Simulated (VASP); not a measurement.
## Ba2BiSb2: Sb into a neighbouring Sb vacancy

Aim: the barrier for one hop in Ba2BiSb2: Sb into a neighbouring Sb vacancy. The start is a cell from a database of measured crystal structures.

Calculated with VASP 6.6.1; PBEsol; plane waves and PAW (Bi, Ba_sv, Sb).

Most raw output is cut from this account.

## (1) The host crystal

It takes space group Immm (No. 71, orthorhombic). The conventional cell has a = 4.803 Å, b = 7.688 Å, c = 9.900 Å, α = 90.00°, β = 90.00°, γ = 90.00°. Nearest to Bi lie 4 Sb at 3.32 Å and 4 Ba at 3.67 Å. Ba has 6 Sb at 3.59 to 3.60 Å and 2 Bi at 3.67 Å nearest. Sb has 1 Sb at 3.10 Å and 2 Bi at 3.32 Å and 6 Ba at 3.59 to 3.60 Å nearest. Farther neighbours are not listed.

As a file:

```
Bi Ba Sb
1.0
    -2.40130    3.84390    4.95000
     2.40130   -3.84390    4.95000
     2.40130    3.84390   -4.95000
Bi Ba Sb
1 2 2
Direct
  0.00000 0.00000 0.00000
  0.27979 0.77979 0.50000
  0.72021 0.22021 0.50000
  0.29840 0.50000 0.79840
  0.70160 0.50000 0.20160
```

## (2) Relax the host

First cell and atoms are relaxed at a raised cutoff, so that later runs start from this functional's own cell.

Contents of INCAR:

```
SYSTEM = Ba2BiSb2
PREC = Accurate
ENCUT = 350
EDIFF = 1E-06
NELM = 120
ISMEAR = 1
SIGMA = 0.15
LREAL = .FALSE.
ALGO = Normal
GGA = PS
NBANDS = 23
LORBIT = 11
LWAVE = .FALSE.
LCHARG = .FALSE.
KPAR = 3
LASPH = .TRUE.
IBRION = 2
NSW = 40
ISIF = 3
EDIFFG = -0.02
POTIM = 0.4
```

Contents of POSCAR:

```
Ba2BiSb2
1.0
   -2.4013000000      3.8439000000      4.9500000000
    2.4013000000     -3.8439000000      4.9500000000
    2.4013000000      3.8439000000     -4.9500000000
Bi Ba Sb
1 2 2
Direct
    0.0000000000      0.0000000000      0.0000000000
    0.2797900000      0.7797900000      0.5000000000
    0.7202100000      0.2202100000      0.5000000000
    0.2984000000      0.5000000000      0.7984000000
    0.7016000000      0.5000000000      0.2016000000
```

Contents of KPOINTS:

```
Automatic mesh
0
Gamma
6 6 6
0 0 0
```

PAW data sets: Bi, Ba_sv and Sb (PBE family, release 64).

Started as:

```sh
mpirun -np 3 vasp_std
```

It took 2.4 min on 3 MPI ranks of Intel Xeon 6975P-C (Granite Rapids), shared host; peak memory 1 GiB.

This run has no spin polarisation. Its electron count is odd, so without a moment it is a metal by construction. The k-mesh is coarse for a metal. Harder data sets than Ba_sv exist (the GW ones), and pressures, volumes and forces can shift noticeably with them. The PAW data sets were made with PBE, which is usual practice but a small mismatch for other functionals. The data set Bi keeps the semicore shell frozen, which is cheaper and a little less accurate. The run keeps the 8 symmetry operations of its start, so it cannot find a distortion of lower symmetry.

The steps of the relaxation:

| step | energy less that of the first step (eV) | largest force (eV/Å) | pressure (GPa) | volume (Å³) |
| --- | --- | --- | --- | --- |
| 1 | 0.0000 | 0.0189 | -0.78 | 182.76 |
| 2 | -0.0216 | 0.0241 | 0.00 | 178.99 |
| 3 | -0.0228 | 0.0279 | 0.24 | 177.93 |
| 4 | -0.0257 | 0.0257 | 0.07 | 178.69 |
| 5 | -0.0261 | 0.0250 | -0.03 | 179.13 |
| 6 | -0.0264 | 0.0225 | 0.00 | 179.04 |
| 7 | -0.0267 | 0.0229 | 0.05 | 178.77 |
| 8 | -0.0268 | 0.0229 | 0.08 | 178.64 |
| 9 | -0.0269 | 0.0199 | 0.03 | 178.87 |

| conventional cell, symmetrised | before | after | change |
| --- | --- | --- | --- |
| a (Å) | 4.803 | 4.784 | -0.4 % |
| b (Å) | 7.688 | 7.484 | -2.6 % |
| c (Å) | 9.900 | 9.991 | +0.9 % |
| volume (Å³/atom) | 36.55 | 35.77 | -2.1 % |

The atoms that moved most (Å, as changes of fractional coordinates times the final cell):

| atom | dx | dy | dz | length |
| --- | --- | --- | --- | --- |
| Sb4 | 0.000 | -0.010 | 0.000 | 0.010 |
| Sb5 | 0.000 | 0.010 | 0.000 | 0.010 |
| Ba2 | 0.000 | 0.000 | 0.010 | 0.010 |
| Ba3 | 0.000 | 0.000 | -0.010 | 0.010 |

The relaxed structure:

```
Bi Ba Sb
1.0
    -2.39213    3.74206    4.99558
     2.39213   -3.74206    4.99558
     2.39213    3.74206   -4.99558
Bi Ba Sb
1 2 2
Direct
  0.00000 0.00000 0.00000
  0.28082 0.78082 0.50000
  0.71918 0.21918 0.50000
  0.29701 0.50000 0.79701
  0.70299 0.50000 0.20299
```

This step gave:

* electronic cycles: 61
* electrons: 35
* free energy (TOTEN): -22.00 eV
* energy at zero smearing: -22.00 eV
* Fermi energy: 4.651 eV
* metallic: yes

The run ended after 9 ionic steps, 0.027 eV below its first step, once forces and stress met EDIFFG = -0.02.

## (3) Relax the start

System of this step: Ba8Bi4Sb7. The cell holds 19 atoms: 4 Bi, 8 Ba and 7 Sb. Its edges and angles: a = 9.991 Å, b = 8.883 Å, c = 13.369 Å, α = 106.2°, β = 138.4°, γ = 90.0°. It derives from Ba2BiSb2. Nearest the centre at fractional (0.500, 0.000, 0.500): Sb17 at 1.54 Å, Ba7 at 3.25 Å, Ba6 at 3.26 Å, Ba9 at 3.28 Å, Ba12 at 3.28 Å, Bi1 at 4.42 Å, Bi4 at 4.44 Å, Ba5 at 4.67 Å.

A path needs two true minima; the start is relaxed with symmetry off.

Contents of INCAR:

```
SYSTEM = Ba8Bi4Sb7
PREC = Normal
ENCUT = 280
EDIFF = 1E-05
NELM = 120
ISMEAR = 1
SIGMA = 0.15
LREAL = Auto
ALGO = Fast
GGA = PS
NBANDS = 86
LORBIT = 11
LWAVE = .FALSE.
LCHARG = .FALSE.
KPAR = 3
LASPH = .TRUE.
IBRION = 2
NSW = 60
ISIF = 2
EDIFFG = -0.05
POTIM = 0.4
MAXMIX = 40
ISYM = 0
```

Contents of POSCAR:

```
Ba8Bi4Sb7
1.0
    0.0000000000      0.0000000000      9.9911598862
    4.7842642784     -7.4841129910      0.0000000000
    4.7842642784      7.4841129910     -9.9911598862
Bi Ba Sb
4 8 7
Direct
    0.0024816103     -0.0003754812      0.0018201514
   -0.0006205977     -0.0039335440      0.4984858632
    0.5003839270      0.4981011992     -0.0003458630
    0.5017471617      0.5005768147      0.5006527683
    0.5280981156      0.2486783487      0.2482430000
    0.5315395513      0.2511986245      0.7513047749
    0.0288585215      0.7487093172      0.2480220153
    0.0339884574      0.7476948577      0.7511530199
    0.4606390756      0.7468571983      0.2418091365
    0.4690178268      0.7488320817      0.7494030057
    0.9713647486      0.2559125177      0.2529408342
    0.9756409654      0.2534056706      0.7551338727
    0.3955620144      0.1026244741      0.8952267885
    0.8957235095      0.6033645475      0.3970911718
    0.8968936141      0.6026085028      0.8970903279
    0.6007303916      0.8986552836      0.1017438709
    0.6045707975      0.8985535541      0.6039285332
    0.0997603314      0.3958153952      0.1007640988
    0.1037328226      0.4017729476      0.6019022700
```

Contents of KPOINTS:

```
Automatic mesh
0
Gamma
3 3 3
0 0 0
```

Started as:

```sh
mpirun -np 3 vasp_std
```

Run time: 8.7 min. Hardware: 3 MPI ranks; peak memory 1.4 GiB; 22 min of CPU time.

The steps of the relaxation:

| step | energy less that of the first step (eV) | largest force (eV/Å) |
| --- | --- | --- |
| 1 | 0.0000 | 0.2108 |
| 2 | -0.0104 | 0.1905 |
| 3 | -0.0316 | 0.1511 |
| 4 | -0.0292 | 0.1919 |
| 5 | -0.0379 | 0.1226 |
| 6 | -0.0419 | 0.1107 |
| 7 | -0.0489 | 0.0829 |
| 8 | -0.0495 | 0.0729 |
| 9 | -0.0535 | 0.0513 |
| 10 | -0.0554 | 0.0542 |
| 11 | -0.0557 | 0.0473 |

The atoms that moved most (Å):

| atom | dx | dy | dz | length |
| --- | --- | --- | --- | --- |
| Sb17 | -0.034 | -0.174 | -0.011 | 0.178 |
| Bi2 | 0.026 | -0.090 | -0.006 | 0.094 |
| Ba9 | 0.017 | 0.071 | 0.019 | 0.076 |
| Sb18 | 0.002 | 0.071 | 0.017 | 0.073 |
| Bi4 | 0.043 | -0.043 | -0.014 | 0.063 |
| Ba8 | 0.015 | -0.022 | -0.049 | 0.055 |
| Ba11 | -0.050 | 0.008 | -0.008 | 0.051 |
| Ba7 | -0.024 | 0.042 | -0.005 | 0.049 |

The relaxed structure:

```xyz
19
Lattice="0.0000 0.0000 9.9912 4.7843 -7.4841 0.0000 4.7843 7.4841 -9.9912" Properties=species:S:1:pos:R:3 pbc="T T T"
Bi   -0.0135    0.0139    0.0034
Bi    2.3921    3.6698   -4.9922
Bi    2.3903   -3.7340    4.9986
Bi    4.8334   -0.0429   -0.0030
Ba    2.3922   -0.0088    2.8287
Ba    4.8135    3.7825   -2.1966
Ba    4.7450   -3.7050   -2.1951
Ba    7.1856    0.0035   -7.2139
Ba    4.7468   -3.7084    2.2056
Ba    7.1726   -0.0016   -2.7780
Ba    2.3848   -0.0145    7.1698
Ba    4.8172    3.7782    2.2004
Sb    4.7881    5.9686   -4.9994
Sb    4.8034   -1.5137    5.0007
Sb    7.1756    2.2206    0.0010
Sb    4.7544   -5.9673    4.9993
Sb    7.1544   -2.3790   -0.0045
Sb    2.3782   -2.1377    0.0074
Sb    4.7885    1.5104   -4.9948
```

Numbers from this step:

- electronic cycles: 93
- electrons: 135
- free energy (TOTEN): -82.0406 eV
- energy at zero smearing: -82.0363 eV
- Fermi energy: 4.325 eV

The run ended after 11 ionic steps, 0.056 eV below its first step, once the forces on the free atoms met EDIFFG = -0.05.

## (4) Relax the end

The end state is relaxed in the same way, so that both ends share their errors.

INCAR is that of step 3.

Contents of POSCAR:

```
Ba8Bi4Sb7
1.0
    0.0000000000      0.0000000000      9.9911598862
    4.7842642784     -7.4841129910      0.0000000000
    4.7842642784      7.4841129910     -9.9911598862
Bi Ba Sb
4 8 7
Direct
   -0.0023388237      0.0016265966     -0.0017104693
   -0.0014885366     -0.0002514101      0.5004775777
    0.4970177373      0.4974187073     -0.0020479375
    0.4982066004      0.4994774080      0.5015070928
    0.5323926744      0.2488953896      0.2521680472
    0.5306379169      0.2473001262      0.7493103680
    0.0292652458      0.7523338265      0.2514112971
    0.0315465847      0.7503657565      0.7491743577
    0.4650129986      0.7525838101      0.2482256471
    0.4706537333      0.7509390057      0.7527555604
    0.9707105972      0.2494024486      0.2505931670
    0.9711641837      0.2514888020      0.7521742155
    0.3948671685      0.0995450589      0.8993728601
    0.8954043134      0.6011628357      0.3982575336
    0.9000550953      0.6030626048      0.8983286796
    0.6045681762      0.8973466464      0.1021283321
    0.3951022255      1.1034672453      0.3981335425
    0.1036345898      0.4023168581      0.1050129381
    0.1032483043      0.3990605363      0.6015425118
```

KPOINTS is that of step 3.

Started as:

```sh
mpirun -np 3 vasp_std
```

The job ended after 9.4 min (3 MPI ranks; peak memory 1.4 GiB).

Relaxation path:

| step | energy less that of the first step (eV) | largest force (eV/Å) |
| --- | --- | --- |
| 1 | 0.0000 | 0.2173 |
| 2 | -0.0097 | 0.1925 |
| 3 | -0.0297 | 0.1374 |
| 4 | -0.0296 | 0.1830 |
| 5 | -0.0361 | 0.1049 |
| 6 | -0.0361 | 0.0958 |
| 7 | -0.0398 | 0.0945 |
| 8 | -0.0473 | 0.0937 |
| 9 | -0.0418 | 0.1445 |
| 10 | -0.0487 | 0.1072 |
| 11 | -0.0524 | 0.0657 |
| 12 | -0.0544 | 0.0442 |

The atoms that moved most (Å):

| atom | dx | dy | dz | length |
| --- | --- | --- | --- | --- |
| Sb17 | 0.014 | 0.172 | 0.027 | 0.175 |
| Sb15 | 0.018 | -0.082 | -0.033 | 0.090 |
| Ba6 | 0.064 | -0.050 | -0.021 | 0.084 |
| Bi4 | -0.060 | 0.038 | 0.026 | 0.076 |
| Bi2 | 0.006 | 0.063 | 0.018 | 0.066 |
| Ba7 | -0.041 | -0.035 | 0.008 | 0.055 |
| Sb13 | 0.031 | -0.021 | 0.037 | 0.052 |
| Ba12 | 0.026 | -0.037 | -0.002 | 0.046 |

Final coordinates:

```cif
data_structure
_symmetry_space_group_name_H-M 'P 1'
_symmetry_Int_Tables_number 1
_cell_length_a 9.9912
_cell_length_b 8.8826
_cell_length_c 13.3688
_cell_angle_alpha 106.196
_cell_angle_beta 138.361
_cell_angle_gamma 90.000
_cell_volume 715.49
loop_
_atom_site_label
_atom_site_type_symbol
_atom_site_fract_x
_atom_site_fract_y
_atom_site_fract_z
_atom_site_occupancy
Bi1 Bi 0.99840 0.00298 0.99972 1
Bi2 Bi 0.00512 0.99620 0.50533 1
Bi3 Bi 0.49898 0.50221 0.99996 1
Bi4 Bi 0.49713 0.49064 0.49779 1
Ba5 Ba 0.52665 0.24985 0.24880 1
Ba6 Ba 0.53186 0.25732 0.75260 1
Ba7 Ba 0.02350 0.75046 0.24480 1
Ba8 Ba 0.03274 0.74960 0.75106 1
Ba9 Ba 0.46389 0.74920 0.24462 1
Ba10 Ba 0.46572 0.74937 0.74992 1
Ba11 Ba 0.97109 0.24946 0.24983 1
Ba12 Ba 0.97118 0.25672 0.75240 1
Sb13 Sb 0.40040 0.10416 0.90121 1
Sb14 Sb 0.89869 0.60085 0.39929 1
Sb15 Sb 0.89315 0.61038 0.89474 1
Sb16 Sb 0.60098 0.89998 0.10200 1
Sb17 Sb 0.41079 0.09345 0.41110 1
Sb18 Sb 0.10169 0.39852 0.10245 1
Sb19 Sb 0.09769 0.39620 0.59921 1
```

This step gave:

```
electronic cycles       : 105
free energy (TOTEN)     : -82.0419 eV
energy at zero smearing : -82.0380 eV
```

The run ended after 12 ionic steps, 0.054 eV below its first step, once the forces on the free atoms met EDIFFG = -0.05.

## (5) Nudged elastic band

Images on a straight line between the ends relax across the path, while springs keep them spaced along it.

Contents of INCAR:

```
SYSTEM = Ba8Bi4Sb7
PREC = Normal
ENCUT = 280
EDIFF = 1E-05
NELM = 120
ISMEAR = 1
SIGMA = 0.15
LREAL = Auto
ALGO = Fast
GGA = PS
NBANDS = 86
LWAVE = .FALSE.
LCHARG = .FALSE.
LASPH = .TRUE.
IMAGES = 3
SPRING = -5
IBRION = 3
POTIM = 0.15
NSW = 60
EDIFFG = -0.05
ISYM = 0
ISIF = 0
SMASS = 1
```

Contents of POSCAR:

```
Ba8Bi4Sb7
1.0
    0.0000000000      0.0000000000      9.9911598862
    4.7842642784     -7.4841129910      0.0000000000
    4.7842642784      7.4841129910     -9.9911598862
Bi Ba Sb
4 8 7
Direct
    0.9998568829      0.9976550916      0.9995170767
    0.9955099364      0.0048251138      0.4951695211
    0.5006463973      0.4992738049      0.0003457369
    0.5019679460      0.5080010014      0.5022675872
    0.5325420603      0.2505908270      0.2494175286
    0.5358975971      0.2503563997      0.7557546929
    0.0286675300      0.7434216966      0.2483760206
    0.0291721930      0.7507285315      0.7511976943
    0.4690964697      0.7438383045      0.2483386208
    0.4714518641      0.7497121378      0.7494985743
    0.9658873280      0.2502083428      0.2482684338
    0.9760862132      0.2510239026      0.7558553052
    0.3987735554      0.1016460181      0.8991542974
    0.9013877879      0.6031309464      0.4008782015
    0.8983698414      0.6015610896      0.8982725958
    0.5985929049      0.8955469300      0.0982177378
    0.5883139664      0.9066410748      0.5887655086
    0.1064676618      0.3913576667      0.1057314676
    0.1014247090      0.3995334301      0.6013430390
```

KPOINTS is that of step 4.

Contents of 00/POSCAR:

```
Ba8Bi4Sb7
1.0
    0.0000000000      0.0000000000      9.9911598862
    4.7842642784     -7.4841129910      0.0000000000
    4.7842642784      7.4841129910     -9.9911598862
Bi Ba Sb
4 8 7
Direct
    0.9998568829      0.9976550916      0.9995170767
    0.9955099364      0.0048251138      0.4951695211
    0.5006463973      0.4992738049      0.0003457369
    0.5019679460      0.5080010014      0.5022675872
    0.5325420603      0.2505908270      0.2494175286
    0.5358975971      0.2503563997      0.7557546929
    0.0286675300      0.7434216966      0.2483760206
    0.0291721930      0.7507285315      0.7511976943
    0.4690964697      0.7438383045      0.2483386208
    0.4714518641      0.7497121378      0.7494985743
    0.9658873280      0.2502083428      0.2482684338
    0.9760862132      0.2510239026      0.7558553052
    0.3987735554      0.1016460181      0.8991542974
    0.9013877879      0.6031309464      0.4008782015
    0.8983698414      0.6015610896      0.8982725958
    0.5985929049      0.8955469300      0.0982177378
    0.5883139664      0.9066410748      0.5887655086
    0.1064676618      0.3913576667      0.1057314676
    0.1014247090      0.3995334301      0.6013430390
```

Contents of 01/POSCAR:

```
Ba8Bi4Sb7
1.0
    0.0000000000      0.0000000000      9.9911598862
    4.7842642784     -7.4841129910      0.0000000000
    4.7842642784      7.4841129910     -9.9911598862
Bi Ba Sb
4 8 7
Direct
    0.9994934102      0.9989869581      0.9995669022
    0.9979126775      0.0026689027      0.4977105618
    0.5002296912      0.5000073168      0.0002485113
    0.5007594200      0.5036596921      0.5011487303
    0.5310688828      0.2504059622      0.2492626122
    0.5348876514      0.2520978121      0.7549650557
    0.0273749170      0.7451800773      0.2474815145
    0.0300644208      0.7504460407      0.7511639617
    0.4677953076      0.7451799291      0.2474078038
    0.4700200418      0.7496262535      0.7496042564
    0.9671887092      0.2500200867      0.2486592056
    0.9748587300      0.2524471553      0.7549902996
    0.3991812027      0.1022750790      0.8996694042
    0.9007125839      0.6025608910      0.4004811129
    0.8970658852      0.6037661176      0.8973892336
    0.5991884423      0.8966541412      0.0991627522
    0.5439333500      0.9533440931      0.5443479919
    0.1052726171      0.3931470860      0.1049102182
    0.1004918890      0.3987012013      0.6008109325
```

Contents of 02/POSCAR:

```
Ba8Bi4Sb7
1.0
    0.0000000000      0.0000000000      9.9911598862
    4.7842642784     -7.4841129910      0.0000000000
    4.7842642784      7.4841129910     -9.9911598862
Bi Ba Sb
4 8 7
Direct
    0.9991299376      1.0003188245      0.9996167278
    1.0003154186      0.0005126916      0.5002516024
    0.4998129850      0.5007408286      0.0001512856
    0.4995508939      0.4993183828      0.5000298734
    0.5295957054      0.2502210974      0.2491076958
    0.5338777057      0.2538392244      0.7541754186
    0.0260823040      0.7469384580      0.2465870084
    0.0309566486      0.7501635500      0.7511302292
    0.4664941456      0.7465215538      0.2464769867
    0.4685882196      0.7495403692      0.7497099385
    0.9684900904      0.2498318306      0.2490499773
    0.9736312469      0.2538704080      0.7541252941
    0.3995888501      0.1029041399      0.9001845110
    0.9000373798      0.6019908355      0.4000840242
    0.8957619290      0.6059711456      0.8965058713
    0.5997839796      0.8977613523      0.1001077666
    0.4995527337      1.0000471114      0.4999304752
    0.1040775724      0.3949365052      0.1040889688
    0.0995590690      0.3978689725      0.6002788260
```

Contents of 03/POSCAR:

```
Ba8Bi4Sb7
1.0
    0.0000000000      0.0000000000      9.9911598862
    4.7842642784     -7.4841129910      0.0000000000
    4.7842642784      7.4841129910     -9.9911598862
Bi Ba Sb
4 8 7
Direct
    0.9987664649      1.0016506910      0.9996665534
    1.0027181598     -0.0016435196      0.5027926431
    0.4993962788      0.5014743405      0.0000540600
    0.4983423678      0.4949770735      0.4989110166
    0.5281225279      0.2500362325      0.2489527793
    0.5328677600      0.2555806368      0.7533857814
    0.0247896911      0.7486968386      0.2456925023
    0.0318488763      0.7498810592      0.7510964966
    0.4651929836      0.7478631784      0.2455461696
    0.4671563973      0.7494544849      0.7498156206
    0.9697914717      0.2496435745      0.2494407490
    0.9724037638      0.2552936606      0.7532602886
    0.3999964974      0.1035332008      0.9006996177
    0.8993621758      0.6014207800      0.3996869356
    0.8944579727      0.6081761737      0.8956225090
    0.6003795170      0.8988685634      0.1010527809
    0.4551721174      1.0467501297      0.4555129586
    0.1028825277      0.3967259245      0.1032677193
    0.0986262490      0.3970367437      0.5997467195
```

Contents of 04/POSCAR:

```
Ba8Bi4Sb7
1.0
    0.0000000000      0.0000000000      9.9911598862
    4.7842642784     -7.4841129910      0.0000000000
    4.7842642784      7.4841129910     -9.9911598862
Bi Ba Sb
4 8 7
Direct
    0.9984029922      1.0029825575      0.9997163789
    1.0051209009     -0.0037997307      0.5053336838
    0.4989795727      0.5022078524     -0.0000431657
    0.4971338418      0.4906357642      0.4977921597
    0.5266493505      0.2498513677      0.2487978629
    0.5318578143      0.2573220491      0.7525961443
    0.0234970781      0.7504552193      0.2447979962
    0.0327411041      0.7495985684      0.7510627640
    0.4638918215      0.7492048030      0.2446153526
    0.4657245750      0.7493686006      0.7499213027
    0.9710928529      0.2494553184      0.2498315208
    0.9711762806      0.2567169133      0.7523952830
    0.4004041448      0.1041622617      0.9012147245
    0.8986869718      0.6008507246      0.3992898470
    0.8931540165      0.6103812017      0.8947391468
    0.6009750544      0.8999757746      0.1019977953
    0.4107915010      1.0934531480      0.4110954419
    0.1016874830      0.3985153438      0.1024464699
    0.0976934290      0.3962045149      0.5992146130
```

Started as:

```sh
mpirun -np 3 vasp_std
```

The job ended after 60 min (3 MPI ranks; peak memory 1.4 GiB).

The path, image by image:

| image | path (A) | energy (eV) | Sb17: x, y, z (Å) |
| --- | --- | --- | --- |
| 0 | 0.000 | 0.0000 | 7.154, -2.379, -0.005 |
| 1 | 0.754 | 0.0733 | 7.185, -3.008, -0.001 |
| 2 | 1.509 | 0.2267 | 7.177, -3.743, -0.004 |
| 3 | 2.265 | 0.0730 | 7.171, -4.478, -0.003 |
| 4 | 3.019 | -0.0017 | 7.198, -5.107, -0.003 |

This step gave:

| Item | Value |
| --- | --- |
| electronic cycles | 264 |
| path length | 3.019 Å |
| barrier | 0.2267 eV |
| barrier in the reverse direction | 0.2283 eV |
| barrier from a spline through the images | 0.2267 eV |
| reaction energy | -0.001658 eV |

What the program prints for this run, and its count of cycles, belong to image 1; the force that counts for the threshold is the band's, across the path.

## (6) What came out

| Item | Value |
| --- | --- |
| hop | Sb into a neighbouring Sb vacancy |
| barrier | 0.227 eV |
| barrier in the reverse direction | 0.228 eV |
| barrier from a spline through the images | 0.227 eV |
| reaction energy | -0.00166 eV |
| path length | 3.02 Å |

What this shows: The barrier is 0.23 eV forwards and 0.23 eV backwards. With an attempt frequency of 10¹³ per second, taken as a typical value, this barrier gives about 10^9 hops a second at 300 K. Both ends are alike and an image sits at the midpoint, which is the saddle if the path is symmetric. The band met its force threshold after 57 steps. Cell and mesh are small and were not tested. The band started on a straight line, so other routes may lie lower.

[Lines on the potential files, build, host, timing and source positions are cut from VASP's logs without a mark.]

[Logs are printed without paths, hosts, clocks, repeated set-up lines and the standing remarks that a program may print on its own settings, such as how far it seeks lower states.]

[Hosts, paths, dates, database ids (printed as entryN), source tags and the programs' standing remarks are cut or masked in the printed files.]

[Runs that stopped without an error message from VASP are left out.]
